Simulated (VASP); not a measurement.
# Relaxed cell of LaSi2Ir2: a test of cutoff and mesh, part 2 of 2

Aim: test the relaxed volume of LaSi2Ir2 against cutoff and mesh. The starting structure is a computed structure from the Materials Project. The first relaxation on each setting starts from this cell expanded by 3 % in volume.

VASP 6.6.1.

Results so far: reference 17.26 Å³ an atom; a cutoff of 250 eV 17.23 Å³ an atom; a 4×4×4 mesh 17.34 Å³ an atom.

**5. Relaxation with a cutoff of 600 eV**

Level of this step: PBEsol; plane waves and PAW (Ir, La, Si) (VASP).

Against step 2 the input has ENCUT = 600. This run starts from the cell of an earlier relaxation, which isn't shown; the restart sets up the plane waves anew.

The input, INCAR:

```
SYSTEM = LaSi2Ir2
PREC = Accurate
ENCUT = 600
EDIFF = 1E-06
NELM = 100
ISMEAR = 1
SIGMA = 0.15
LREAL = .FALSE.
ALGO = Normal
GGA = PS
NBANDS = 24
LASPH = .TRUE.
LORBIT = 11
LWAVE = .FALSE.
LCHARG = .FALSE.
KPAR = 8
IBRION = 2
NSW = 50
ISIF = 3
EDIFFG = -0.006
```

The input, POSCAR:

```
LaSi2Ir2
1.0
    0.0000000000     -4.1006599830      0.0000000000
   -4.1006599830      0.0000000000      0.0000000000
    2.0503299915     -2.0503299915     -5.1325122153
Ir La Si
2 1 2
Direct
    0.7500000000      0.7500000000      0.5000000000
    0.2500000000      0.2500000000      0.5000000000
    0.0000000000      0.0000000000      0.0000000000
    0.3733937775      0.6266062225      0.2532124450
    0.6266062225      0.3733937775      0.7467875550
```

The input, KPOINTS:

```
Automatic mesh
0
Gamma
8 8 8
0 0 0
```

The projector-augmented-wave data sets are Ir, La and Si (PBE family, release 64).

Started as:

```bash
$ mpirun -np 8 vasp_std
```

What it wrote:

```text
[... set-up lines as in an earlier step ...]
 entering main loop
       N       E                     dE             d eps       ncg     rms          rms(c)
DAV:   1     0.300867878021E+03    0.30087E+03   -0.15903E+04  2872   0.225E+03
DAV:   2     0.219314441840E+02   -0.27894E+03   -0.25845E+03  3304   0.384E+02
DAV:   3    -0.375319426770E+02   -0.59463E+02   -0.57372E+02  4520   0.156E+02
DAV:   4    -0.441268341075E+02   -0.65949E+01   -0.60700E+01  5136   0.517E+01
[...]
DAV:  15    -0.418813951602E+02   -0.80974E-05   -0.46201E-05  5472   0.365E-02    0.605E-03
DAV:  16    -0.418813964385E+02   -0.12783E-05   -0.12534E-05  4104   0.209E-02    0.937E-04
DAV:  17    -0.418813964733E+02   -0.34793E-07   -0.90892E-07  3264   0.920E-03
   1 F= -.41881396E+02 E0= -.41881077E+02  d E =-.418814E+02
[...]
reached required accuracy - stopping structural energy minimisation
```

It took 27 s on 8 MPI ranks of Intel Xeon Platinum 8488C (Sapphire Rapids), shared host; peak memory 3.2 GiB; 3.5 min of CPU time.

OUTCAR, selected parts (step 5):

```text
  Total        0.0044445      0.0044445     -0.0160793      0.0000000     -0.0000000      0.0000000
  in kB        0.0825071      0.0825071     -0.2984974      0.0000000     -0.0000000      0.0000000
  external PRESSURE =      -0.0444944 kB  Pullay stress =       0.0000000 kB

 POSITION                                       TOTAL-FORCE (eV/Angst)
 -----------------------------------------------------------------------------------
     -2.05033     -4.10066     -2.56626         0.000000      0.000000      0.000000
      0.00000     -2.05033     -2.56626         0.000000      0.000000      0.000000
      0.00000      0.00000      0.00000         0.000000      0.000000      0.000000
     -2.05033     -2.05033     -1.29962         0.000000     -0.000000     -0.002512
      0.00000     -4.10066     -3.83290        -0.000000      0.000000      0.002512
 -----------------------------------------------------------------------------------
    total drift:                                0.000000     -0.000000     -0.000000

  FREE ENERGIE OF THE ION-ELECTRON SYSTEM (eV)
  ---------------------------------------------------
  free  energy   TOTEN  =       -41.8813964733 eV

  energy  without entropy=      -41.8804388106  energy(sigma->0) =      -41.88107725

[... 2 parts as in an earlier step ...]

[... 2 further parts left out ...]
[key lines of the parts left out:]
E-fermi :   9.8778
```

With a cutoff of 600 eV the cell ends at 17.261 Å³ an atom, +0.03 % from the reference.

**6. Relaxation with a 12×12×12 mesh**

Against step 2 the input has a 12×12×12 mesh. This run starts from the cell of an earlier relaxation, which isn't shown; the restart sets up the plane waves anew.

Changes to INCAR since step 5:

```diff
@@ -2,3 +2,3 @@
 PREC = Accurate
-ENCUT = 600
+ENCUT = 450
 EDIFF = 1E-06
```

The input, POSCAR:

```
LaSi2Ir2
1.0
    0.0000000000     -4.1017739042      0.0000000000
   -4.1017739042      0.0000000000      0.0000000000
    2.0508869521     -2.0508869521     -5.1264418653
Ir La Si
2 1 2
Direct
    0.7500000000      0.7500000000      0.5000000000
    0.2500000000      0.2500000000      0.5000000000
    0.0000000000      0.0000000000      0.0000000000
    0.3734653390      0.6265346610      0.2530693220
    0.6265346610      0.3734653390      0.7469306780
```

The input, KPOINTS:

```
Automatic mesh
0
Gamma
12 12 12
0 0 0
```

Started as:

```bash
$ mpirun -np 8 vasp_std
```

What it wrote:

```text
[... set-up lines as in an earlier step ...]
 entering main loop
       N       E                     dE             d eps       ncg     rms          rms(c)
DAV:   1     0.268233420830E+03    0.26823E+03   -0.13128E+04  7960   0.178E+03
DAV:   2     0.143730692496E+02   -0.25386E+03   -0.23692E+03  9016   0.343E+02
DAV:   3    -0.384006688552E+02   -0.52774E+02   -0.51148E+02 12624   0.138E+02
DAV:   4    -0.441738870123E+02   -0.57732E+01   -0.54992E+01 13968   0.476E+01
[...]
DAV:  13    -0.418858911597E+02   -0.22365E-04   -0.90989E-05 14208   0.460E-02    0.155E-02
DAV:  14    -0.418859026643E+02   -0.11505E-04   -0.69228E-05 12552   0.417E-02    0.548E-03
DAV:  15    -0.418859032386E+02   -0.57438E-06   -0.66773E-06 12400   0.173E-02
   1 F= -.41885903E+02 E0= -.41885795E+02  d E =-.418859E+02
[...]
reached required accuracy - stopping structural energy minimisation
```

Elapsed: 33 s, on 8 MPI ranks; peak memory 3.5 GiB; 4.2 min of CPU time.

Parts of OUTCAR (step 6):

```text
  Total        0.0011574      0.0011574     -0.0257210      0.0000000      0.0000000     -0.0000000
  in kB        0.0214989      0.0214989     -0.4777922      0.0000000      0.0000000     -0.0000000
  external PRESSURE =      -0.1449315 kB  Pullay stress =       0.0000000 kB

 POSITION                                       TOTAL-FORCE (eV/Angst)
 -----------------------------------------------------------------------------------
     -2.05089     -4.10177     -2.56322         0.000000      0.000000      0.000000
      0.00000     -2.05089     -2.56322        -0.000000     -0.000000     -0.000000
      0.00000      0.00000      0.00000        -0.000000     -0.000000      0.000000
     -2.05089     -2.05089     -1.29735        -0.000000     -0.000000     -0.004932
      0.00000     -4.10177     -3.82910        -0.000000     -0.000000      0.004932
 -----------------------------------------------------------------------------------
    total drift:                                0.000000     -0.000000     -0.000000

  FREE ENERGIE OF THE ION-ELECTRON SYSTEM (eV)
  ---------------------------------------------------
  free  energy   TOTEN  =       -41.8859032386 eV

  energy  without entropy=      -41.8855800061  energy(sigma->0) =      -41.88579549

[... 1 part as in an earlier step ...]

[... 3 further parts left out ...]
[key lines of the parts left out:]
E-fermi :   9.8982
```

With a 12×12×12 mesh the cell ends at 17.250 Å³ an atom, -0.03 % from the reference.

**7. All runs side by side**

| run | volume (Å³/atom) | change (%) | pressure left (GPa) | core minutes |
| --- | --- | --- | --- | --- |
| reference | 17.256 | - | -0.01 | 20.9 |
| a cutoff of 250 eV | 17.228 | -0.16 | 0.0 | 8.61 |
| a 4×4×4 mesh | 17.339 | 0.48 | 0.0 | 7.84 |
| a cutoff of 600 eV | 17.261 | 0.03 | 0.0 | 28.1 |
| a 12×12×12 mesh | 17.25 | -0.03 | -0.01 | 39.7 |

Core minutes are wall time times ranks, summed over the relaxations behind a row (those for a bulk modulus apart), on shared hosts.

**8. Outcome**

```yaml
volume_of_the_reference: 17.26 Å³/atom
volume_against_the_reference_a_cutoff_of_250_ev: -0.16 %
volume_against_the_reference_a_4x4x4_mesh: +0.48 %
volume_against_the_reference_a_cutoff_of_600_ev: +0.03 %
volume_against_the_reference_a_12x12x12_mesh: -0.03 %
```

In words: The volume moves most with a 4×4×4 mesh: +0.48 %, a by -0.2 % and c by +0.9 % against the reference (450 eV, 8×8×8 mesh). On finer settings it changes by +0.03 % with a cutoff of 600 eV and -0.03 % with a 12×12×12 mesh. A cell that shrinks at the lower cutoff is the usual mark of Pulay stress, the error that a plane-wave basis makes when it is kept while the volume changes. Further runs on this material are not shown.

[Lines on the potential files, build, host, timing and source positions are cut from VASP's logs without a mark.]

[Logs are printed without paths, hosts, clocks, repeated set-up lines and the standing remarks that a program may print on its own settings, such as how far it seeks lower states.]

[Hosts, paths, dates, database ids (printed as entryN), source tags and the programs' standing remarks are cut or masked in the printed files.]
